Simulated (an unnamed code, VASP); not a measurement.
# Ga2O3 in two plane-wave programs, part 2 of 2

Wanted: the spread between two codes on one cell, functional and k mesh. The cell is taken from a series of runs on this material, whose earlier steps may have relaxed, scaled, displaced or heated it; both programs get it as it stands.

VASP 6.6.1 and the unnamed code.

So far: The starting structure; VASP: dielectric response, PBEsol.

## (3) the unnamed code: dielectric response, PBEsol

Level of this step: the unnamed code beside VASP: Kohn-Sham DFT, plane waves, PBEsol (unnamed code).

The unnamed code runs on its default PAW (the set named soft_2) files.

The same cell, functional and mesh now go to the unnamed code, which takes its cutoff from its data sets.

input.yaml reads:

```yaml
crystal:
  lattice:
    - [2.5002359506, 1.4435118991, 4.4825778467]
    - [-2.5002359506, 1.4435118991, 4.4825778467]
    - [0.0, -2.8870237982, 4.4825778467]
  atoms:
    - { symbol: Ga, position: [0.8557125801, 0.8557125801, 0.8557125801] }
    - { symbol: Ga, position: [0.6442874199, 0.6442874199, 0.6442874199] }
    - { symbol: Ga, position: [0.1442874199, 0.1442874199, 0.1442874199] }
    - { symbol: Ga, position: [0.3557125801, 0.3557125801, 0.3557125801] }
    - { symbol: O, position: [0.75, 0.447196807, 0.052803193] }
    - { symbol: O, position: [0.447196807, 0.052803193, 0.75] }
    - { symbol: O, position: [0.052803193, 0.75, 0.447196807] }
    - { symbol: O, position: [0.25, 0.552803193, 0.947196807] }
    - { symbol: O, position: [0.947196807, 0.25, 0.552803193] }
    - { symbol: O, position: [0.552803193, 0.947196807, 0.25] }
kpoints:
  mp_grid: { grid: [6, 6, 6] }
scf:
  occupations: { method: fixed }
hamiltonian:
  xc: pbesol
  pseudopotentials: { kind: paw }
dielectric: {}
```

Run with:

```sh
dft run input.yaml --threads 4 --pin off --max-ram 16384MiB --backend cpu --events-out ev --progress --plain --runs-dir out
```

Numbers of over 12 decimals in the logs are rounded to 6 here.

What it wrote:

```text
Engine: dft, aarch64-unknown-linux-gnu
Pseudopotentials: kind: paw
Pseudopotential: Ga, paw, valence charge 13, recommended cutoff 420 eV (normal), Ga.paw
Pseudopotential: O, paw, valence charge 6, recommended cutoff 420 eV (normal), O.paw
Functional definition: PBEsol
  exchange = pbesol_x
  correlation = pbesol_c
Crystal: 10 atoms, lattice volume = 97.069 Å³
Basis set: ecut = 420 eV, 1899 PW (Γ), exchange–correlation on 72×72×72 points (8 copies of the dense FFT grid, shifted against one another)
Bands: 54, of which v1, the nominal top of the filled ones, is band 44 counted from 1 (43 counted from 0)
Symmetry: 12 space group operations
k-points: 68 of 216 (irreducible under 2 space group operations, time reversal used)
Non-local potential: Ga, projectors of the file, l = 0: 2, l = 1: 2, l = 2: 3, l = 3: 1
Non-local potential: O, projectors of the file, l = 0: 2, l = 1: 2, l = 2: 1
PAW form: soft (Blöchl's): semilocal exchange-correlation on the pseudo side does not see the compensation charge
PAW frozen core: Ga, regenerated for the run's functional, and the local potential with it (the file was generated under x = pbe(κ = 0.804, μ = 0.219515), c = pbe(β = 0.066725))
PAW frozen core: O, regenerated for the run's functional, and the local potential with it (the file was generated under x = pbe(κ = 0.804, μ = 0.219515), c = pbe(β = 0.066725))
PAW one-centre angular grid: Ga, 590 points (default); XC on 64 Gauss nodes
PAW one-centre angular grid: O, 110 points (default); XC on 64 Gauss nodes
Initial density: superposition of atomic densities (neutral atoms: chi_scale 0, normalization atom), corrected by the library's trained network
Initial wavefunctions: pseudopotential atomic-orbital guess
Functional: x = pbesol(κ = 0.804, μ = 0.123457), c = pbesol(β = 0.046)
SCF iter   1: F=—  HF=-18341.820854 eV  |F-HF|=—  |Δ(HF+E_count)|=         —  Δρ=1.73e-2  dr2=2.19e-1  ethr=1.77e-3  ⟨swp⟩=5.0  Hψ=11562  notcnv=0  defer=535
preconditioner: auto → Resta (q_TF=auto, 2.684 Å⁻¹)  ε∞=4.9  [insulator: Δε(μ)=2.562 eV  Ē_g=17.981 eV  n_scr=26 (ndim 8)  ℏωp=35.4 eV  f_vac=0.015  ε∞_Penn≈4.9]
SCF iter   2: F=—  HF=-18341.756016 eV  |F-HF|=—  |Δ(HF+E_count)|=   6.48e-2  Δρ=2.30e-3  dr2=2.70e-3  ethr=2.49e-4  ⟨swp⟩=2.0  Hψ=5321  notcnv=0  defer=539
SCF iter   3: F=—  HF=-18341.755985 eV  |F-HF|=—  |Δ(HF+E_count)|=   3.15e-5  Δρ=1.15e-3  dr2=6.91e-4  ethr=3.07e-6  ⟨swp⟩=2.0  Hψ=5616  notcnv=0  defer=541
SCF iter   4: F=—  HF=-18341.756116 eV  |F-HF|=—  |Δ(HF+E_count)|=   1.31e-4  Δρ=4.51e-4  dr2=1.21e-4  ethr=7.85e-7  ⟨swp⟩=2.4  Hψ=5985  notcnv=0  defer=424
SCF iter   5: F=—  HF=-18341.756067 eV  |F-HF|=—  |Δ(HF+E_count)|=   4.87e-5  Δρ=9.52e-5  dr2=8.30e-6  ethr=1.37e-7  ⟨swp⟩=2.7  Hψ=6903  notcnv=0  defer=297
SCF iter   6: F=—  HF=-18341.756074 eV  |F-HF|=—  |Δ(HF+E_count)|=   7.17e-6  Δρ=2.13e-5  dr2=2.93e-7  ethr=9.43e-9  ⟨swp⟩=2.0  Hψ=6375  notcnv=0  defer=291
SCF iter   7: F=—  HF=-18341.756075 eV  |F-HF|=—  |Δ(HF+E_count)|=   5.25e-7  Δρ=3.56e-6  dr2=1.23e-8  ethr=3.33e-10  ⟨swp⟩=2.1  Hψ=5824  notcnv=0  defer=289
SCF iter   8: F=—  HF=-18341.756075 eV  |F-HF|=—  |Δ(HF+E_count)|=   1.05e-8  Δρ=9.80e-7  dr2=1.04e-9  ethr=1.39e-11  ⟨swp⟩=2.9  Hψ=7105  notcnv=0  defer=289
SCF iter   9: F=-18341.756075 eV  HF=-18341.756075 eV  |F-HF|=3.64e-12  |Δ(HF+E_count)|=  4.55e-10  Δρ=2.13e-7  dr2=4.02e-11  ethr=1.00e-12  ⟨swp⟩=10.0  Hψ=14541  notcnv=0
SCF 1 converged in 9 iterations: F = -18341.756075 eV  dr2 = 4.02e-11
  greatest PAW one-centre occupation: 0.998 electrons in one spin orbital (limit 2), on the Ga atom at site 3 (counted from 0), in its partial waves of l = 2
NSCF: frozen V_eff on 5 k-points
DFPT response loops at Γ: preconditioner auto → Resta (q_TF=auto, 2.684 Å⁻¹)  ε∞=4.7 (no band partly filled); β = 1.00, the filter's whole step (`scf.mixing.beta` (0.50) is not read by the response loops at its default; to damp them type it under 1.00, their step now; it binds the ground state too); Broyden in place of MSR1
── the response to a field inside a basis, on 6×6×6 k-points: an SCF that follows is theirs, and a resumed run solves both again ──
Bands: 45, of which v1, the nominal top of the filled ones, is band 44 counted from 1 (43 counted from 0)
k-points: 28 of 216
Initial density: handed on by an earlier stage of this run
Initial wavefunctions: pseudopotential atomic-orbital guess (no wavefunctions were taken with the density)
Eigensolver: Dense (28 Hₖ)
SCF iter   1: F=—  HF=-18341.419181 eV  |F-HF|=—  |Δ(HF+E_count)|=         —  Δρ=7.18e-4  dr2=1.38e-4  ethr=1.00e-1
preconditioner: auto → Resta (q_TF=auto, 2.684 Å⁻¹)  ε∞=6.8  [insulator: Δε(μ)=2.940 eV  Ē_g=14.667 eV  n_scr=26 (ndim 8)  ℏωp=35.4 eV  f_vac=0.014  ε∞_Penn≈6.8]
SCF iter   2: F=—  HF=-18341.419255 eV  |F-HF|=—  |Δ(HF+E_count)|=   7.37e-5  Δρ=3.98e-4  dr2=4.51e-5  ethr=1.57e-7
SCF iter   3: F=—  HF=-18341.419290 eV  |F-HF|=—  |Δ(HF+E_count)|=   3.49e-5  Δρ=6.46e-5  dr2=2.78e-6  ethr=5.13e-8
SCF iter   4: F=—  HF=-18341.419288 eV  |F-HF|=—  |Δ(HF+E_count)|=   1.86e-6  Δρ=2.42e-5  dr2=3.83e-7  ethr=3.16e-9
SCF iter   5: F=-18341.419288 eV  HF=-18341.419288 eV  |F-HF|=3.49e-8  |Δ(HF+E_count)|=   3.96e-7  Δρ=9.88e-6  dr2=9.63e-8  ethr=4.35e-10
SCF 1 converged in 5 iterations: F = -18341.419288 eV  dr2 = 9.63e-8
  greatest PAW one-centre occupation: 0.998 electrons in one spin orbital (limit 2), on the Ga atom at site 2 (counted from 0), in its partial waves of l = 2
DFPT response loops at Γ: preconditioner auto → Resta (q_TF=auto, 2.684 Å⁻¹)  ε∞=4.5 (no band partly filled); β = 1.00, the filter's whole step (`scf.mixing.beta` (0.50) is not read by the response loops at its default; to damp them type it under 1.00, their step now; it binds the ground state too); Broyden in place of MSR1
SCF converged after 9 iterations
Free energy (F): -18341.756075 eV
Harris-Foulkes:  -18341.756075 eV  (|F-HF|=3.64e-12)
Internal energy: -18341.756075 eV  (E = F + TS)
E sigma→0 (E₀):  -18341.756075 eV
Fermi energy:    8.994599 eV
--- Per-component energies (eV) ---
  E_band       = -5.534897
  E_kinetic    = 1518.891465
  E_local      = -8529.362057  (includes V_loc(G=0)·N_el)
  E_nonlocal   = 2029.024586
  E_hartree    = 3846.182169
  E_xc         = -705.554666
  E_vxc        = -788.042921  (∫ρ·V_xc dr)
  E_paw        = -8753.098796  (= ΣΔE_a)
  E_vpaw       = -1928.424652  (= ΣTr[D̂ρ^β])
  E_aug_tail   = 0.014500  (compensation charges beyond the density's cutoff)
  E_ewald      = -7751.516916
  E_core_change = 3.663639  (= ΣΔE_core)
  E_smearing   = -0.000000  (= −TS)
  E_closure    = 0.000000  (closes the sum)
  Σ components = -18341.756075   (vs F -18341.756075, Δ=0.00e0)
--- Band table (eV; the first three rows and the last of 68) ---
  k-point 0: bands = [... 40 lower, 8.6730, 8.6730, 8.7376, 8.7376, 11.6912, 15.5751, 15.6584, 17.7576, ... 6 higher]
  k-point 1: bands = [... 40 lower, 8.4603, 8.5428, 8.8048, 8.9178, 12.5477, 15.4756, 16.0263, 17.3944, ... 6 higher]
  k-point 2: bands = [... 40 lower, 8.2600, 8.3415, 8.7976, 8.9353, 14.0315, 15.3500, 16.0092, 16.6183, ... 6 higher]
  k-point 67: bands = [... 40 lower, 8.6896, 8.6896, 8.6896, 8.6896, 14.7531, 14.7531, 16.7425, 16.7425, ... 6 higher]
--- Dielectric response (ions clamped): 3 representative field directions + reference, inside a basis on a mesh of 216 k-points (Σ response iterations 15) ---
  ε∞ (high-frequency dielectric tensor):
        4.482555     0.000000     0.000000
        0.000000     4.482555    -0.000000
        0.000000    -0.000000     4.350617
  Born effective charges Z* (e; rows j = field, columns β = displacement):
    site 0:
         3.31155    0.05071    0.00000
        -0.05071    3.31155   -0.00000
         0.00000   -0.00000    3.24826
    site 1:
         3.31155   -0.05071    0.00000
         0.05071    3.31155   -0.00000
         0.00000   -0.00000    3.24826
    site 2:
         3.31155    0.05071    0.00000
        -0.05071    3.31155   -0.00000
         0.00000   -0.00000    3.24826
    site 3:
         3.31155   -0.05071    0.00000
         0.05071    3.31155   -0.00000
         0.00000   -0.00000    3.24826
    site 4:
        -2.15222    0.09609   -0.33239
         0.09609   -2.26317   -0.19191
        -0.47244   -0.27276   -2.16551
    site 5:
        -2.31865    0.00000   -0.00000
         0.00000   -2.09675    0.38381
        -0.00000    0.54553   -2.16551
    site 6:
        -2.15222   -0.09609    0.33239
        -0.09609   -2.26317   -0.19191
         0.47244   -0.27276   -2.16551
    site 7:
        -2.15222    0.09609   -0.33239
         0.09609   -2.26317   -0.19191
        -0.47244   -0.27276   -2.16551
    site 8:
        -2.15222   -0.09609    0.33239
        -0.09609   -2.26317   -0.19191
         0.47244   -0.27276   -2.16551
    site 9:
        -2.31865    0.00000   -0.00000
         0.00000   -2.09675    0.38381
        -0.00000    0.54553   -2.16551
  Z* charge neutrality: 1.709e-2 e pre-enforcement
  solved inside a basis spanned on kpoints, on 6×6×6 k-points, its susceptibility summed on 10×10×10: ε∞ is read to err by 2.1e-2, Z* by 2.0e-2 e (field_mesh: kpoints solves on kpoints); Z* is corrected for what the basis lacks
```

It took 81 s on 4 threads of Arm Neoverse V1, shared host; peak memory 1.7 GiB.

## (4) Differences

Known differences besides the potentials themselves: fixed occupations in the unnamed code, narrow Gaussian smearing in VASP; VASP's response is taken on the typed mesh, the unnamed code refines its own for the field response alone; the cutoff is 420 eV in the unnamed code and 520 eV in VASP; the unnamed code makes its cores anew for this functional, VASP keeps those of its PBE data sets. Total energies have different zeros and are not compared.

Both answers:

```tsv
quantity	unnamed code	VASP	difference
ε∞ xx	4.48	4.40	+1.79 %
ε∞ yy	4.48	4.40	+1.79 %
ε∞ zz	4.35	4.28	+1.65 %
```

## (5) What came out

| Property | Result |
| --- | --- |
| difference in ε∞ xx (dielectric response, PBEsol) | 1.8 % |

What this shows: The difference in ε∞ xx is 1.8 % (dielectric response, PBEsol), within the 5 % picked in this series as the mark of a large difference. How closely two codes agree says nothing of how well the functional describes the real material.

[Lines on the potential files, build, host, timing and source positions are cut from VASP's logs without a mark.]

[Logs are printed without paths, hosts, clocks, repeated set-up lines and the standing remarks that a program may print on its own settings, such as how far it seeks lower states.]

[Hosts, paths, dates, database ids (printed as entryN), source tags and the programs' standing remarks are cut or masked in the printed files.]

[VASP runs that did not converge can be left out without a line of their own.]
